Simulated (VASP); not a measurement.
# Vibrations of BiClO at several levels of theory, part 2 of 3

Aim: the vibrations of BiClO at the zone centre, at several levels of theory. The starting structure is a measured crystal structure from the Crystallography Open Database.

VASP 6.6.1.

Results so far: LDA A2u (2) 476.1 cm⁻¹.

## Step 3: Modes with LDA at the measured cell

Level of this step: LDA; plane waves and PAW (Bi_d, Cl, O) (VASP).

The atoms were first relaxed in the fixed cell, in a run that isn't shown.

File INCAR:

```
SYSTEM = BiClO
PREC = Accurate
ENCUT = 520
EDIFF = 1E-08
NELM = 100
ISMEAR = 0
SIGMA = 0.03
LREAL = .FALSE.
ALGO = Normal
GGA = CA
NBANDS = 34
LORBIT = 11
LWAVE = .FALSE.
LCHARG = .FALSE.
KPAR = 8
IBRION = 6
NFREE = 2
POTIM = 0.015
NSW = 1
ISIF = 2
```

File POSCAR:

```
BiClO
1.0
    3.8855100000      0.0000000000      0.0000000000
    0.0000000000      3.8855100000      0.0000000000
    0.0000000000      0.0000000000      7.3489000000
Bi Cl O
2 2 2
Direct
    0.0000000000      0.5000000000      0.6702531576
    0.5000000000      0.0000000000      0.3297468424
    0.5000000000      0.0000000000      0.8484040441
    0.0000000000      0.5000000000      0.1515959559
    0.5000000000      0.5000000000      0.5000000000
    0.0000000000      0.0000000000      0.5000000000
```

File KPOINTS:

```
Automatic mesh
0
Gamma
6 6 4
0 0 0
```

Potentials, in the order of the species: Bi_d, Cl and O (LDA family, release 64).

Run with:

```console
mpirun -np 8 vasp_std
```

The program printed:

```text
[banner, memory and clock lines left out]
running    8 mpi-ranks, on    1 nodes
[...]
[... a notice as in an earlier step ...]

 LDA part: xc-table for (Slater(with rela. corr.)+CA(PZ))
 , standard interpolation
 POSCAR, INCAR and KPOINTS ok, starting setup
[...]
entering main loop
       N       E                     dE             d eps       ncg     rms          rms(c)
DAV:   1     0.674473182564E+03    0.67447E+03   -0.28780E+04  2048   0.191E+03
DAV:   2     0.659800736494E+02   -0.60849E+03   -0.59302E+03  2152   0.513E+02
DAV:   3    -0.322533229830E+02   -0.98233E+02   -0.94545E+02  2472   0.204E+02
DAV:   4    -0.371969946021E+02   -0.49437E+01   -0.48966E+01  2302   0.486E+01
[...]
DAV:  15    -0.330230917121E+02   -0.98844E-08   -0.26150E-07  2570   0.444E-03    0.104E-03
DAV:  16    -0.330230916943E+02    0.17796E-07   -0.51983E-08  1854   0.221E-03    0.342E-04
DAV:  17    -0.330230916949E+02   -0.66120E-09   -0.20104E-08  1282   0.963E-04
   1 F= -.33023092E+02 E0= -.33023092E+02  d E =-.243186E-22
[... from here on, the cycles between the ionic steps are left out ...]
   2 F= -.33022721E+02 E0= -.33022721E+02  d E =-.443311E-23
   3 F= -.33022721E+02 E0= -.33022721E+02  d E =-.448830E-23
   4 F= -.33021520E+02 E0= -.33021520E+02  d E =-.867535E-19
   5 F= -.33021498E+02 E0= -.33021498E+02  d E =-.254475E-21
   6 F= -.33022871E+02 E0= -.33022871E+02  d E =-.735681E-23
   7 F= -.33022871E+02 E0= -.33022871E+02  d E =-.768675E-23
   8 F= -.33022742E+02 E0= -.33022742E+02  d E =-.150541E-20
   9 F= -.33022737E+02 E0= -.33022737E+02  d E =-.116494E-23
  10 F= -.33022193E+02 E0= -.33022193E+02  d E =-.111530E-21
  11 F= -.33022193E+02 E0= -.33022193E+02  d E =-.112217E-21
  12 F= -.33021888E+02 E0= -.33021888E+02  d E =-.104701E-20
  13 F= -.33021888E+02 E0= -.33021888E+02  d E =-.722206E-18
 Finite differences progress:
  Degree of freedom:   6/  6
  Displacement:        2/  2
  Total:              12/ 12
```

Run time: 5 min. Hardware: 8 MPI ranks of Intel Xeon Platinum 8488C (Sapphire Rapids), shared host; peak memory 3.8 GiB.

From OUTCAR (step 3):

```text
  Total       -1.9249925     -1.7717904     -1.3264556      0.0000000      0.0000000      0.0000000
  in kB      -27.7984909    -25.5861261    -19.1551215      0.0000000      0.0000000      0.0000000
  external PRESSURE =     -24.1799128 kB  Pullay stress =       0.0000000 kB

 POSITION                                       TOTAL-FORCE (eV/Angst)
 -----------------------------------------------------------------------------------
      0.00000      1.94276      4.92562         0.000000      0.000000     -0.070250
      1.94276      0.00000      2.42328         0.000000      0.000000     -0.072939
      1.94276      0.00000      6.23484         0.000000      0.000000     -0.019430
      0.00000      1.94276      1.11406         0.000000      0.000000     -0.020260
      1.94276      1.94276      3.65945         0.000000      0.000000      0.160456
      0.00000      0.00000      3.67445         0.000000      0.000000      0.022422
 -----------------------------------------------------------------------------------
    total drift:                               -0.000000     -0.000000     -0.000296

  FREE ENERGIE OF THE ION-ELECTRON SYSTEM (eV)
  ---------------------------------------------------
  free  energy   TOTEN  =       -33.0218880923 eV

  energy  without entropy=      -33.0218880923  energy(sigma->0) =      -33.02188809

[... 1 part as in an earlier step ...]

[... 2 further parts left out ...]
[key lines of the parts left out:]
E-fermi :   4.7067
```

The last energy, forces and stress in OUTCAR belong to the last displaced cell, not to that of POSCAR.

With LDA at the measured cell the modes are at the top A2u (2) 470.6, Eg (3) 439.1 cm⁻¹, at the bottom Eu (1) 85.3, Eg (1) 71.1 cm⁻¹, with 6 more of the listed ones between; the largest shift is -21.1 cm⁻¹, in Eg (2), from LDA.

## Step 4: Modes with PBEsol

PBEsol restores the gradient expansion of exchange and is tuned for the cells of solids. The cell comes from a relaxation at this level, not shown (110.62 Å³).

Edit INCAR of step 3 so:

```diff
@@ -9,3 +9,3 @@
 ALGO = Normal
-GGA = CA
+GGA = PS
 NBANDS = 34
```

File POSCAR:

```
BiClO
1.0
    3.8812459504      0.0000000000      0.0000000000
    0.0000000000      3.8812459504      0.0000000000
    0.0000000000      0.0000000000      7.3429849678
Bi Cl O
2 2 2
Direct
    0.0000000000      0.5000000000      0.6720892926
    0.5000000000      0.0000000000      0.3279107074
    0.5000000000      0.0000000000      0.8512555560
    0.0000000000      0.5000000000      0.1487444440
    0.5000000000      0.5000000000      0.5000000000
    0.0000000000      0.0000000000      0.5000000000
```

KPOINTS is that of step 3.

Potentials, in the order of the species: Bi_d, Cl and O (PBE family, release 64).

Run with:

```console
mpirun -np 8 vasp_std
```

The program printed:

```text
[banner, memory and clock lines left out]
running    8 mpi-ranks, on    1 nodes
[...]
[... a notice as in an earlier step ...]

|                                                                             |
|               ----> ADVICE to this user running VASP <----                  |
|                                                                             |
|     You enforced a specific xc type in the INCAR file but a different       |
|     [... a line on the potential file left out ...]
|     I HOPE YOU KNOW WHAT YOU ARE DOING!                                     |
|                                                                             |

 LDA part: xc-table for (Slater+PW92), standard interpolation
 POSCAR, INCAR and KPOINTS ok, starting setup
[...]
entering main loop
       N       E                     dE             d eps       ncg     rms          rms(c)
DAV:   1     0.679906016424E+03    0.67991E+03   -0.28570E+04  2048   0.191E+03
DAV:   2     0.678274862263E+02   -0.61208E+03   -0.59725E+03  2176   0.516E+02
[...]
DAV:   4    -0.346374909004E+02   -0.49356E+01   -0.48918E+01  2318   0.484E+01
[...]
DAV:  15    -0.308676007948E+02    0.12980E-06   -0.23832E-07  2604   0.452E-03    0.895E-04
DAV:  16    -0.308676007313E+02    0.63524E-07   -0.54556E-08  2134   0.214E-03    0.146E-04
DAV:  17    -0.308676007304E+02    0.94406E-09   -0.92214E-09  1038   0.719E-04
   1 F= -.30867601E+02 E0= -.30867601E+02  d E =-.112610E-10
[... from here on, the cycles between the ionic steps are left out ...]
   2 F= -.30867215E+02 E0= -.30867215E+02  d E =-.422628E-11
   3 F= -.30867215E+02 E0= -.30867215E+02  d E =-.422917E-11
   4 F= -.30865982E+02 E0= -.30865982E+02  d E =-.130673E-23
   5 F= -.30866022E+02 E0= -.30866022E+02  d E =-.358523E-12
   6 F= -.30867362E+02 E0= -.30867362E+02  d E =-.525643E-11
   7 F= -.30867362E+02 E0= -.30867362E+02  d E =-.525316E-11
   8 F= -.30867241E+02 E0= -.30867241E+02  d E =-.435835E-24
   9 F= -.30867208E+02 E0= -.30867208E+02  d E =-.562269E-12
  10 F= -.30866686E+02 E0= -.30866686E+02  d E =-.105380E-10
  11 F= -.30866686E+02 E0= -.30866686E+02  d E =-.105384E-10
  12 F= -.30866403E+02 E0= -.30866403E+02  d E =-.276810E-12
  13 F= -.30866403E+02 E0= -.30866403E+02  d E =-.738128E-23
 Finite differences progress:
  Degree of freedom:   6/  6
  Displacement:        2/  2
  Total:              12/ 12
```

Wall time 5.8 min (8 MPI ranks); peak memory 4 GiB; 47 min of CPU time.

OUTCAR, selected parts (step 4):

```text
  Total       -0.0855992      0.0709176      0.0010153      0.0000000      0.0000000      0.0000000
  in kB       -1.2398395      1.0271869      0.0147061      0.0000000      0.0000000      0.0000000
  external PRESSURE =      -0.0659822 kB  Pullay stress =       0.0000000 kB

 POSITION                                       TOTAL-FORCE (eV/Angst)
 -----------------------------------------------------------------------------------
      0.00000      1.94062      4.93514         0.000000      0.000000     -0.071465
      1.94062      0.00000      2.40784         0.000000      0.000000     -0.070605
      1.94062      0.00000      6.25076         0.000000      0.000000     -0.019228
      0.00000      1.94062      1.09223         0.000000      0.000000     -0.021840
      1.94062      1.94062      3.65649         0.000000      0.000000      0.160126
      0.00000      0.00000      3.67149         0.000000      0.000000      0.023012
 -----------------------------------------------------------------------------------
    total drift:                               -0.000000      0.000000     -0.000154

  FREE ENERGIE OF THE ION-ELECTRON SYSTEM (eV)
  ---------------------------------------------------
  free  energy   TOTEN  =       -30.8664033272 eV

  energy  without entropy=      -30.8664033272  energy(sigma->0) =      -30.86640333

[... 1 part as in an earlier step ...]

[... 2 further parts left out ...]
[key lines of the parts left out:]
E-fermi :   4.8924
```

With PBEsol the modes are at the top A2u (2) 471.0, Eg (3) 444.0 cm⁻¹, at the bottom Eu (1) 91.1, Eg (1) 71.3 cm⁻¹, with 6 more of the listed ones between; the largest shift is -14.0 cm⁻¹, in Eg (2), from LDA.

## Step 5: Modes with PBE

PBE, the usual starting point, adds the gradient of the density. The cell comes from a relaxation at this level, not shown (122.43 Å³).

Edit INCAR of step 4 so:

```diff
@@ -9,3 +9,3 @@
 ALGO = Normal
-GGA = PS
+GGA = PE
 NBANDS = 34
```

File POSCAR:

```
BiClO
1.0
    3.9131131660      0.0000000000      0.0000000000
    0.0000000000      3.9131131660      0.0000000000
    0.0000000000      0.0000000000      7.9954451033
Bi Cl O
2 2 2
Direct
    0.0000000000      0.5000000000      0.6599909081
    0.5000000000      0.0000000000      0.3400090919
    0.5000000000      0.0000000000      0.8330779663
    0.0000000000      0.5000000000      0.1669220337
    0.5000000000      0.5000000000      0.5000000000
    0.0000000000      0.0000000000      0.5000000000
```

KPOINTS is that of step 4.

Run with:

```console
mpirun -np 8 vasp_std
```

The program printed:

```text
[banner, memory and clock lines left out]
running    8 mpi-ranks, on    1 nodes
[...]
[... a notice as in an earlier step ...]

 LDA part: xc-table for (Slater+PW92), standard interpolation
 POSCAR, INCAR and KPOINTS ok, starting setup
[...]
entering main loop
       N       E                     dE             d eps       ncg     rms          rms(c)
DAV:   1     0.670169303431E+03    0.67017E+03   -0.28707E+04  2040   0.186E+03
DAV:   2     0.660349778987E+02   -0.60413E+03   -0.58945E+03  2192   0.493E+02
DAV:   3    -0.285392588547E+02   -0.94574E+02   -0.91278E+02  2496   0.202E+02
DAV:   4    -0.333663771005E+02   -0.48271E+01   -0.47771E+01  2334   0.478E+01
[...]
DAV:  15    -0.288989116693E+02    0.30604E-06   -0.10160E-06  2568   0.735E-03    0.631E-04
DAV:  16    -0.288989116835E+02   -0.14248E-07   -0.13053E-07  2264   0.251E-03    0.627E-04
DAV:  17    -0.288989116842E+02   -0.68394E-09   -0.10764E-08  1300   0.745E-04
   1 F= -.28898912E+02 E0= -.28898912E+02  d E =-.110524E-11
[... from here on, the cycles between the ionic steps are left out ...]
   2 F= -.28898613E+02 E0= -.28898613E+02  d E =-.112989E-11
   3 F= -.28898613E+02 E0= -.28898613E+02  d E =-.112957E-11
   4 F= -.28897290E+02 E0= -.28897290E+02  d E =-.536736E-23
   5 F= -.28897299E+02 E0= -.28897299E+02  d E =-.149430E-11
   6 F= -.28898762E+02 E0= -.28898762E+02  d E =-.118993E-11
   7 F= -.28898762E+02 E0= -.28898762E+02  d E =-.119079E-11
   8 F= -.28898605E+02 E0= -.28898605E+02  d E =-.113007E-25
   9 F= -.28898550E+02 E0= -.28898550E+02  d E =-.612375E-13
  10 F= -.28898055E+02 E0= -.28898055E+02  d E =-.183393E-11
  11 F= -.28898055E+02 E0= -.28898055E+02  d E =-.183975E-11
  12 F= -.28897749E+02 E0= -.28897749E+02  d E =-.939918E-12
  13 F= -.28897749E+02 E0= -.28897749E+02  d E =-.937151E-12
 Finite differences progress:
  Degree of freedom:   6/  6
  Displacement:        2/  2
  Total:              12/ 12
```

It took 6.1 min on 8 MPI ranks; peak memory 4.3 GiB.

Parts of OUTCAR (step 5):

```text
  Total       -0.0621152      0.0729564      0.0185116      0.0000000      0.0000000      0.0000000
  in kB       -0.8128702      0.9547436      0.2422522      0.0000000      0.0000000      0.0000000
  external PRESSURE =       0.1280419 kB  Pullay stress =       0.0000000 kB

 POSITION                                       TOTAL-FORCE (eV/Angst)
 -----------------------------------------------------------------------------------
      0.00000      1.95656      5.27692         0.000000      0.000000     -0.076200
      1.95656      0.00000      2.71852         0.000000      0.000000     -0.076221
      1.95656      0.00000      6.66083         0.000000      0.000000     -0.013679
      0.00000      1.95656      1.33462         0.000000      0.000000     -0.017766
      1.95656      1.95656      3.98272         0.000000      0.000000      0.155153
      0.00000      0.00000      3.99772         0.000000      0.000000      0.028713
 -----------------------------------------------------------------------------------
    total drift:                               -0.000000      0.000000     -0.000329

  FREE ENERGIE OF THE ION-ELECTRON SYSTEM (eV)
  ---------------------------------------------------
  free  energy   TOTEN  =       -28.8977487405 eV

  energy  without entropy=      -28.8977487405  energy(sigma->0) =      -28.89774874

[... 1 part as in an earlier step ...]

[... 2 further parts left out ...]
[key lines of the parts left out:]
E-fermi :   3.7385
```

With PBE the modes are at the top A2u (2) 471.3, Eg (3) 433.9 cm⁻¹, at the bottom Eu (1) 67.3, Eg (1) 62.3 cm⁻¹, with 6 more of the listed ones between; the largest shift is -48.2 cm⁻¹, in Eg (2), from LDA.

## Step 6: Modes with PBEsol + D3(BJ)

D3 with Becke-Johnson damping keeps a finite attraction at short range. The cell comes from a relaxation at this level, not shown (106.01 Å³).

Edit INCAR of step 5 so:

```diff
@@ -9,3 +9,4 @@
 ALGO = Normal
-GGA = PE
+GGA = PS
+IVDW = 12
 NBANDS = 34
```

File POSCAR:

```
BiClO
1.0
    3.8614632617      0.0000000000      0.0000000000
    0.0000000000      3.8614632617      0.0000000000
    0.0000000000      0.0000000000      7.1096821531
Bi Cl O
2 2 2
Direct
    0.0000000000      0.5000000000      0.6773830958
    0.5000000000      0.0000000000      0.3226169042
    0.5000000000      0.0000000000      0.8580023794
    0.0000000000      0.5000000000      0.1419976206
    0.5000000000      0.5000000000      0.5000000000
    0.0000000000      0.0000000000      0.5000000000
```

KPOINTS is that of step 5.

Run with:

```console
mpirun -np 8 vasp_std
```

The program printed:

```text
[banner, memory and clock lines left out]
running    8 mpi-ranks, on    1 nodes
[...]
[... a notice as in an earlier step ...]

 [... a notice as in an earlier step ...]

 LDA part: xc-table for (Slater+PW92), standard interpolation
 POSCAR, INCAR and KPOINTS ok, starting setup
[...]
entering main loop
       N       E                     dE             d eps       ncg     rms          rms(c)
DAV:   1     0.694225129320E+03    0.69423E+03   -0.28760E+04  2040   0.193E+03
DAV:   2     0.706768669474E+02   -0.62355E+03   -0.60838E+03  2136   0.527E+02
DAV:   3    -0.293384704478E+02   -0.10002E+03   -0.97424E+02  2484   0.208E+02
DAV:   4    -0.345598134061E+02   -0.52213E+01   -0.51702E+01  2336   0.494E+01
[...]
DAV:  15    -0.308306093000E+02    0.83372E-07   -0.14468E-07  2834   0.340E-03    0.116E-03
DAV:  16    -0.308306092280E+02    0.72057E-07   -0.78875E-08  2330   0.242E-03    0.177E-04
DAV:  17    -0.308306092259E+02    0.20382E-08   -0.11177E-08  1052   0.869E-04
   1 F= -.32446366E+02 E0= -.32446366E+02  d E =-.610267E-11
[... from here on, the cycles between the ionic steps are left out ...]
   2 F= -.32445911E+02 E0= -.32445911E+02  d E =-.577139E-11
   3 F= -.32445911E+02 E0= -.32445911E+02  d E =-.578662E-11
   4 F= -.32444734E+02 E0= -.32444734E+02  d E =-.471595E-24
   5 F= -.32444694E+02 E0= -.32444694E+02  d E =-.147934E-12
   6 F= -.32446067E+02 E0= -.32446067E+02  d E =-.593228E-11
   7 F= -.32446067E+02 E0= -.32446067E+02  d E =-.594218E-11
   8 F= -.32445894E+02 E0= -.32445894E+02  d E =-.626813E-25
   9 F= -.32445957E+02 E0= -.32445957E+02  d E =-.453347E-12
  10 F= -.32445404E+02 E0= -.32445404E+02  d E =-.656415E-11
  11 F= -.32445404E+02 E0= -.32445404E+02  d E =-.657181E-11
  12 F= -.32445140E+02 E0= -.32445140E+02  d E =-.699444E-24
  13 F= -.32445140E+02 E0= -.32445140E+02  d E =-.599786E-12
 Finite differences progress:
  Degree of freedom:   6/  6
  Displacement:        2/  2
  Total:              12/ 12
```

The job ended after 5.3 min (8 MPI ranks; peak memory 3.9 GiB).

OUTCAR, selected parts (step 6):

```text
 Edisp (eV)   -1.61576

 Edisp (eV)   -1.61576

  Total      -0.08219     0.08939     0.00379     0.00000     0.00000     0.00000
  in kB      -1.24219     1.35101     0.05733     0.00000     0.00000     0.00000
  external pressure =        0.06 kB  Pullay stress =        0.00 kB

 POSITION                                       TOTAL-FORCE (eV/Angst)
 -----------------------------------------------------------------------------------
      0.00000      1.93073      4.81598         0.000000      0.000000     -0.067556
      1.93073      0.00000      2.29370         0.000000      0.000000     -0.071161
      1.93073      0.00000      6.10012         0.000000      0.000000     -0.024890
      0.00000      1.93073      1.00956         0.000000      0.000000     -0.021974
      1.93073      1.93073      3.53984         0.000000      0.000000      0.164305
      0.00000      0.00000      3.55484         0.000000      0.000000      0.021276
 -----------------------------------------------------------------------------------
    total drift:                               -0.000000      0.000000     -0.000227

  FREE ENERGIE OF THE ION-ELECTRON SYSTEM (eV)
  ---------------------------------------------------
  free  energy   TOTEN  =       -32.4451398202 eV

  energy  without entropy=      -32.4451398202  energy(sigma->0) =      -32.44513982

[... 1 part as in an earlier step ...]

[... 2 further parts left out ...]
[key lines of the parts left out:]
E-fermi :   5.3875
```

With PBEsol + D3(BJ) the modes are at the top A2u (2) 474.8, Eg (3) 454.2 cm⁻¹, at the bottom Eu (1) 105.9, Eg (1) 75.7 cm⁻¹, with 6 more of the listed ones between; the largest shift is +7.0 cm⁻¹, in Eg (2), from LDA.

(Part 2 of 3 ends here.)

[Lines on the potential files, build, host, timing and source positions are cut from VASP's logs without a mark.]

[Logs are printed without paths, hosts, clocks, repeated set-up lines and the standing remarks that a program may print on its own settings, such as how far it seeks lower states.]

[Hosts, paths, dates, database ids (printed as entryN), source tags and the programs' standing remarks are cut or masked in the printed files.]
